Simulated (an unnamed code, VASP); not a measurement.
**NaHO in two plane-wave programs**

Wanted: the spread between two codes on one cell, functional and k mesh. The cell is taken from a series of runs on this material, whose earlier steps may have relaxed, scaled, displaced or heated it; both programs get it as it stands.

Program: the unnamed code. Level of theory: plane waves, with VASP 6.6.1 beside it; PBE with D3(BJ). Results are calculated unless marked as measured.

## 1. The structure

It takes space group Cmcm (No. 63, orthorhombic). The conventional cell has a = 3.369 Å, b = 10.903 Å, c = 3.353 Å, α = 90.00°, β = 90.00°, γ = 90.00°. Na has 5 O at 2.28 to 2.40 Å nearest. O has 1 H at 0.97 Å and 5 Na at 2.28 to 2.40 Å nearest. Nearest to H lie 1 O at 0.97 Å. Farther neighbours and most contacts between anions are not listed.

Coordinates:

```cif
data_structure
_symmetry_space_group_name_H-M 'P 1'
_symmetry_Int_Tables_number 1
_cell_length_a 5.7055
_cell_length_b 5.7055
_cell_length_c 3.3531
_cell_angle_alpha 90.000
_cell_angle_beta 90.000
_cell_angle_gamma 145.660
_cell_volume 61.57
loop_
_atom_site_label
_atom_site_type_symbol
_atom_site_fract_x
_atom_site_fract_y
_atom_site_fract_z
_atom_site_occupancy
Na1 Na 0.66069 0.33931 0.25000 1
Na2 Na 0.33931 0.66069 0.75000 1
O3 O 0.13047 0.86953 0.75000 1
O4 O 0.86953 0.13047 0.25000 1
H5 H 0.95804 0.04196 0.25000 1
H6 H 0.04196 0.95804 0.75000 1
```

## 2. The unnamed code: relaxation of cell and atoms, PBE with D3(BJ)

The unnamed code runs on its PAW soft_1 files.

The relaxed volume is the usual yardstick between codes: in a stiff, nearly cubic crystal its relative difference is about their pressure difference at one cell divided by the bulk modulus.

input.yaml reads:

```yaml
crystal:
  lattice:
    - [1.6842936936, -5.4512584206, 0.0]
    - [1.6842936936, 5.4512584206, 0.0]
    - [0.0, 0.0, 3.3531446]
  atoms:
    - { symbol: Na, position: [0.660689, 0.339311, 0.25] }
    - { symbol: Na, position: [0.339311, 0.660689, 0.75] }
    - { symbol: O, position: [0.13047435, 0.86952565, 0.75] }
    - { symbol: O, position: [0.86952565, 0.13047435, 0.25] }
    - { symbol: H, position: [0.95804366, 0.04195634, 0.25] }
    - { symbol: H, position: [0.04195634, 0.95804366, 0.75] }
kpoints:
  mp_grid: { grid: [5, 5, 5] }
scf:
  occupations: { method: fermi_dirac, width: 0.05 }
hamiltonian:
  xc: pbe
  dispersion: d3bj
  pseudopotentials: { kind: paw, paw: { folder: soft_1 } }
output:
  forces: true
  stress: true
relax:
  f_tol: 0.015
  max_steps: 150
  escape_saddle: false
  cell: { stress_tol: 0.1, fix: [] }
```

Run with:

```sh
> dft run input.yaml --threads 4 --pin off --max-ram 6144MiB --backend cpu --events-out ev --progress --plain --runs-dir out
```

Numbers of over 12 decimals in the logs are rounded to 6 here.

The program printed:

```text
Engine: dft, aarch64-unknown-linux-gnu
Pseudopotentials: kind: paw
Pseudopotential: Na, paw, valence charge 9, recommended cutoff 420 eV (normal), soft_1/Na.paw
Pseudopotential: O, paw, valence charge 6, recommended cutoff 420 eV (normal), soft_1/O.paw
Pseudopotential: H, paw, valence charge 1, recommended cutoff 420 eV (normal), soft_1/H.paw
Functional definition: PBE
  parameter kappa = 0.804
  parameter beta = 0.066725
  exchange = pbe_x(kappa = kappa, mu = beta*pi^2/3)
  correlation = pbe_c(beta = beta)
Crystal: 6 atoms, lattice volume = 61.574 Å³
Basis set: ecut = 420 eV, 1217 PW (Γ), exchange–correlation on 80×80×48 points (8 copies of the dense FFT grid, shifted against one another)
Bands: 22, of which v1, the nominal top of the filled ones, is band 16 counted from 1 (15 counted from 0)
Symmetry: 8 space group operations
Space group: Cmcm (ITA 63), of the structure as read, at distance tolerance 3.9e-5 Å
k-points: 27 of 125
Non-local potential: Na, projectors of the file, l = 0: 3, l = 1: 2, l = 2: 1
Non-local potential: O, projectors of the file, l = 0: 2, l = 1: 2, l = 2: 1
Non-local potential: H, projectors of the file, l = 0: 2, l = 1: 1
PAW form: soft (Blöchl's): semilocal exchange-correlation on the pseudo side does not see the compensation charge
PAW one-centre angular grid: Na, 110 points (default); XC on 64 Gauss nodes
PAW one-centre angular grid: O, 110 points (default); XC on 64 Gauss nodes
PAW one-centre angular grid: H, 110 points (default); XC on 64 Gauss nodes
Initial density: superposition of atomic densities (chi_scale 0.1, normalization cell, long waves kept (reshape's long-wave potential 0.09 eV rms))
Initial wavefunctions: pseudopotential atomic-orbital guess
Functional: x = pbe(κ = 0.804, μ = 0.219515), c = pbe(β = 0.066725)
SCF iter   1: F=—  HF=-4145.080156 eV  |F-HF|=—  |Δ(HF+E_count)|=         —  Δρ=9.26e-2  dr2=4.93e0  ethr=3.10e-3  ⟨swp⟩=6.0  Hψ=2792  notcnv=0
preconditioner: auto → none  [insulator: Δε(μ)=3.108 eV  Ē_g=15.244 eV  σ=0.050 eV  W_gap=1.00  n_scr=14 (ndim 8)  ℏωp=18.9 eV  f_vac=0.000  D(μ)=0.00/eV (n_scr^D=0)  ε∞_Penn≈2.5]
SCF iter   2: F=—  HF=-4143.198827 eV  |F-HF|=—  |Δ(HF+E_count)|=    1.88e0  Δρ=3.02e-2  dr2=3.15e-1  ethr=3.10e-3  ⟨swp⟩=3.0  Hψ=1492  notcnv=0  defer=37
SCF iter   3: F=—  HF=-4143.197301 eV  |F-HF|=—  |Δ(HF+E_count)|=   1.53e-3  Δρ=1.11e-2  dr2=4.26e-2  ethr=9.85e-4  ⟨swp⟩=3.0  Hψ=1039  notcnv=0  defer=37
SCF iter   4: F=—  HF=-4143.207746 eV  |F-HF|=—  |Δ(HF+E_count)|=   1.04e-2  Δρ=1.84e-3  dr2=2.00e-3  ethr=1.33e-4  ⟨swp⟩=3.0  Hψ=1069  notcnv=0  defer=37
SCF iter   5: F=—  HF=-4143.207664 eV  |F-HF|=—  |Δ(HF+E_count)|=   8.19e-5  Δρ=3.39e-4  dr2=8.96e-5  ethr=6.24e-6  ⟨swp⟩=2.0  Hψ=903  notcnv=0  defer=37
SCF iter   6: F=—  HF=-4143.207962 eV  |F-HF|=—  |Δ(HF+E_count)|=   2.97e-4  Δρ=3.30e-5  dr2=6.44e-7  ethr=2.80e-7  ⟨swp⟩=2.0  Hψ=756  notcnv=0  defer=37
SCF iter   7: F=-4143.207962 eV  HF=-4143.207962 eV  |F-HF|=1.30e-8  |Δ(HF+E_count)|=   6.93e-7  Δρ=4.62e-6  dr2=5.51e-9  ethr=3.13e-10  ⟨swp⟩=5.4  Hψ=2192  notcnv=0
SCF 1 converged in 7 iterations: F = -4143.207962 eV  dr2 = 5.51e-9
  greatest PAW one-centre occupation: 0.999 electrons in one spin orbital (limit 2), on the Na atom at site 1 (counted from 0), in its partial waves of l = 0
relax step   1: F+E_penalty+E_count = -4143.20796248 eV  Δ(F+E_penalty+E_count) = +0.000e0 eV  max|allowed force component| = 2.535e-1 eV/Å  Δτ_max = 0.0000 Å  P = +1.138 GPa  Ω = 61.574 Å³  (7 SCF iters, dr2 threshold 1.00e-7 eV, accepted)
[...]
relax step   2: F+E_penalty+E_count = -4143.21298929 eV  Δ(F+E_penalty+E_count) = -5.027e-3 eV  max|allowed force component| = 8.207e-2 eV/Å  Δτ_max = 0.0249 Å  P = +0.582 GPa  Ω = 61.478 Å³  energy of the carried Pulay correction = +1.865e-4 eV  (6 SCF iters, dr2 threshold 6.00e-7 eV, accepted)
[...]
relax step   3: F+E_penalty+E_count = -4143.21324269 eV  Δ(F+E_penalty+E_count) = -2.534e-4 eV  max|allowed force component| = 1.324e-2 eV/Å  Δτ_max = 0.0052 Å  P = +0.014 GPa  Ω = 61.974 Å³  energy of the carried Pulay correction = -7.767e-4 eV  (5 SCF iters, dr2 threshold 6.00e-7 eV, accepted)
[...]
relax step   4: F+E_penalty+E_count = -4143.21331460 eV  Δ(F+E_penalty+E_count) = -7.190e-5 eV  max|allowed force component| = 3.880e-3 eV/Å  Δτ_max = 0.0018 Å  P = -0.001 GPa  Ω = 61.977 Å³  energy of the carried Pulay correction = -7.818e-4 eV  (5 SCF iters, dr2 threshold 4.11e-8 eV, accepted)
[...]
relax step   5: F+E_penalty+E_count = -4143.21452902 eV  Δ(F+E_penalty+E_count) = -1.214e-3 eV  max|allowed force component| = 3.983e-3 eV/Å  Δτ_max = 0.0000 Å  P = +0.028 GPa  Ω = 61.977 Å³  stress off target by 5.82e-2 GPa  SCF on the basis re-selected at this cell (its energy is not comparable with the rows above)  (6 SCF iters)
basis re-selected at this cell: Δ(F+E_penalty+E_count) = -1.214e-3 eV, ΔP = +0.030 GPa vs the last step (what re-selecting the basis moved, of the pressure what is left beyond the Pulay correction that the steps carried, after the strain that the cell walked since its last selection, with what the two solves' SCF thresholds leave and, on support functions, any second-order correction that the steps lacked; it is no m [...]
SCF converged after 6 iterations
Free energy (F): -4143.214529 eV
Harris-Foulkes:  -4143.214529 eV  (|F-HF|=2.65e-10)
Internal energy: -4143.214529 eV  (E = F + TS)
E sigma→0 (E₀):  -4143.214529 eV
Fermi energy:    3.700490 eV
--- Per-component energies (eV) ---
  E_band       = -475.435827
  E_kinetic    = 594.760859
  E_local      = -3592.718623  (includes V_loc(G=0)·N_el)
  E_nonlocal   = 663.545117
  E_hartree    = 1223.937653
  E_xc         = -237.087251
  E_vxc        = -303.418355  (∫ρ·V_xc dr)
  E_paw        = -913.429123  (= ΣΔE_a)
  E_vpaw       = -285.479580  (= ΣTr[D̂ρ^β])
  E_aug_tail   = -0.000460  (compensation charges beyond the density's cutoff)
  E_ewald      = -1881.402184
  E_disp       = -0.820517  (pairwise vdW)
  E_smearing   = -0.000000  (= −TS)
  E_closure    = -0.000000  (closes the sum)
  Σ components = -4143.214529   (vs F -4143.214529, Δ=0.00e0)
--- Forces (eV/Å), atoms counted from 1 ---
  atom   1  Na     0.00000000     0.00398256     0.00000000
  atom   2  Na     0.00000000    -0.00398256     0.00000000
  atom   3  O      0.00000000     0.00260190    -0.00000000
  atom   4  O      0.00000000    -0.00260190     0.00000000
  atom   5  H      0.00000000     0.00159356     0.00000000
  atom   6  H      0.00000000    -0.00159356    -0.00000000
  max |Σ_I F_I| component: 2.17e-19 eV/Å
--- Stress (GPa, compression-positive) ---
        0.058161       0.000000      -0.000000
        0.000000      -0.020396      -0.000000
       -0.000000      -0.000000       0.047078
  P = ⅓ Tr σ = 0.0283 GPa (0.283 kbar)
--- Relaxed structure (4 steps of the walk, 4 accepted, 1 SCFs on fresh bases) ---
  F+E_penalty+E_count = -4143.21452902 eV   max|allowed force component| = 3.983e-3 eV/Å   (the final SCF, on the basis selected at the relaxed cell)
  cell:  # Å, volume = 61.9768 Å³
    - [1.695783, -5.417408, 0.0]
    - [1.695783, 5.417408, 0.0]
    - [0.0, 0.0, 3.373165]
  atoms:
    - { symbol: Na, position: [0.658444, 0.341556, 0.250000] }
    - { symbol: Na, position: [0.341556, 0.658444, 0.750000] }
    - { symbol: O, position: [0.128848, 0.871152, 0.750000] }
    - { symbol: O, position: [0.871152, 0.128848, 0.250000] }
    - { symbol: H, position: [0.960730, 0.039270, 0.250000] }
    - { symbol: H, position: [0.039270, 0.960730, 0.750000] }
```

Wall time 3.3 s (4 threads of Arm Neoverse V1, shared host); peak memory 0.35 GiB.

In the SCF lines HF is the Harris–Foulkes energy and dr2 the Hartree energy of the density residual, in eV; the loop may stop once dr2 is under the threshold and the program's other checks hold. Hψ counts applications of the Hamiltonian.

## 3. VASP: relaxation of cell and atoms, PBE with D3(BJ)

The same cell, functional, mesh and smearing now go to VASP, with its own data sets.

Lines of VASP's logs that name or quote its potential files are left out.

INCAR reads:

```
SYSTEM = NaHO
PREC = Accurate
ENCUT = 600
EDIFF = 1E-07
NELM = 120
ISMEAR = -1
SIGMA = 0.05
LREAL = .FALSE.
ALGO = Normal
GGA = PE
IVDW = 12
NBANDS = 20
LORBIT = 11
LWAVE = .FALSE.
LCHARG = .FALSE.
ISIF = 3
IBRION = 2
NSW = 80
EDIFFG = -0.005
LASPH = .TRUE.
GGA_COMPAT = .FALSE.
NELMIN = 4
EFERMI = MIDGAP
KPAR = 2
```

POSCAR reads:

```
NaHO
1.0
    1.6842940000     -5.4512580000      0.0000000000
    1.6842940000      5.4512580000      0.0000000000
    0.0000000000      0.0000000000      3.3531450000
Na O H
2 2 2
Direct
    0.6606890556      0.3393109444      0.2499999254
    0.3393109444      0.6606890556      0.7499997763
    0.1304742869      0.8695257131      0.7499997763
    0.8695257131      0.1304742869      0.2499999254
    0.9580437213      0.0419562787      0.2499999254
    0.0419562787      0.9580437213      0.7499997763
```

KPOINTS reads:

```
Automatic mesh
0
Gamma
5 5 5
0 0 0
```

PAW data sets: Na_pv, O and H (PBE family, release 64).

Run with:

```sh
> mpirun -np 2 vasp_std
```

The program printed:

```text
[banner, memory and clock lines left out]
running    2 mpi-ranks, on    1 nodes
 distrk:  each k-point on    1 cores,    2 groups
 distr:  one band on    1 cores,    1 groups

 POSCAR found type information on POSCAR NaO H
 POSCAR found :  3 types and       6 ions
 LDA part: xc-table for (Slater+PW92), standard interpolation
 POSCAR, INCAR and KPOINTS ok, starting setup
 FFT: planning ... GRIDC
 FFT: planning ... GRID_SOFT
 FFT: planning ... GRID
 WAVECAR not read
 entering main loop
       N       E                     dE             d eps       ncg     rms          rms(c)
DAV:   1     0.304421198046E+03    0.30442E+03   -0.16510E+04  1088   0.182E+03
DAV:   2    -0.196994741041E+01   -0.30639E+03   -0.29092E+03  1236   0.466E+02
DAV:   3    -0.308883668979E+02   -0.28918E+02   -0.28690E+02  1252   0.141E+02
DAV:   4    -0.316966800614E+02   -0.80831E+00   -0.80695E+00  1244   0.262E+01
DAV:   5    -0.317124723592E+02   -0.15792E-01   -0.15791E-01  1200   0.367E+00    0.117E+01
DAV:   6    -0.273041925583E+02    0.44083E+01   -0.18928E+01  1448   0.442E+01    0.408E+00
DAV:   7    -0.272721794931E+02    0.32013E-01   -0.86512E-01  1120   0.593E+00    0.268E+00
DAV:   8    -0.272286804230E+02    0.43499E-01   -0.23510E-01  1296   0.448E+00    0.941E-01
DAV:   9    -0.272170968894E+02    0.11584E-01   -0.37264E-02  1288   0.135E+00    0.222E-01
DAV:  10    -0.272186746897E+02   -0.15778E-02   -0.34578E-03  1100   0.375E-01    0.415E-02
DAV:  11    -0.272188574327E+02   -0.18274E-03   -0.16814E-04  1224   0.999E-02    0.258E-02
DAV:  12    -0.272188752192E+02   -0.17787E-04   -0.51943E-05  1152   0.512E-02    0.720E-03
DAV:  13    -0.272188754976E+02   -0.27836E-06   -0.13209E-06  1292   0.106E-02    0.182E-03
DAV:  14    -0.272188756034E+02   -0.10584E-06   -0.28788E-07   948   0.512E-03    0.396E-04
DAV:  15    -0.272188756243E+02   -0.20904E-07   -0.27200E-08   736   0.185E-03
   1 F= -.28043724E+02 E0= -.28043724E+02  d E =-.280437E+02
[... from here on, the cycles between the ionic steps are left out ...]
   2 F= -.28005227E+02 E0= -.28005227E+02  d E =0.384970E-01
   3 F= -.28046476E+02 E0= -.28046476E+02  d E =-.275188E-02
  12 F= -.28051513E+02 E0= -.28051513E+02  d E =-.273243E-03
  13 F= -.28051411E+02 E0= -.28051411E+02  d E =-.171047E-03
  14 F= -.28051545E+02 E0= -.28051545E+02  d E =-.305207E-03
  15 F= -.28051569E+02 E0= -.28051569E+02  d E =-.239191E-04
  16 F= -.28051637E+02 E0= -.28051637E+02  d E =-.924956E-04
  17 F= -.28051769E+02 E0= -.28051769E+02  d E =-.224096E-03
  18 F= -.28051999E+02 E0= -.28051999E+02  d E =-.453809E-03
  19 F= -.28052323E+02 E0= -.28052323E+02  d E =-.778490E-03
  20 F= -.28052423E+02 E0= -.28052423E+02  d E =-.878546E-03
  21 F= -.28052473E+02 E0= -.28052473E+02  d E =-.927621E-03
 curvature:  -6.76 expect dE=-0.620E-04 dE for cont linesearch -0.289E-07
 trial: gam=-0.01400 g(F)=  0.344E-05 g(S)=  0.574E-05 ort = 0.168E-05 (trialstep = 0.131E+01)
 search vector abs. value=  0.926E-05
 bond charge predicted
       N       E                     dE             d eps       ncg     rms          rms(c)
DAV:   1    -0.272254606258E+02    0.31284E-03   -0.21493E-03  1444   0.467E-01    0.468E-02
DAV:   2    -0.272254246424E+02    0.35983E-04   -0.13826E-04  1200   0.940E-02    0.155E-02
DAV:   3    -0.272254209569E+02    0.36855E-05   -0.49551E-06  1204   0.294E-02    0.797E-03
DAV:   4    -0.272254197256E+02    0.12313E-05   -0.15613E-06  1448   0.168E-02    0.102E-03
DAV:   5    -0.272254197545E+02   -0.28891E-07   -0.15807E-07   592   0.505E-03
  22 F= -.28052481E+02 E0= -.28052481E+02  d E =-.871347E-05
 trial-energy change:   -0.000009  1 .order   -0.000008   -0.000012   -0.000005
 step:   1.8337(harm=  2.1049)  dis= 0.00051  next Energy=   -28.052482 (dE=-0.965E-05)
 reached required accuracy - stopping structural energy minimisation
```

(Part 1 of 2 ends here.)

[Lines on the potential files, build, host, timing and source positions are cut from VASP's logs without a mark.]

[Logs are printed without paths, hosts, clocks, repeated set-up lines and the standing remarks that a program may print on its own settings, such as how far it seeks lower states.]

[Hosts, paths, dates, database ids (printed as entryN), source tags and the programs' standing remarks are cut or masked in the printed files.]

[VASP runs that did not converge can be left out without a line of their own.]
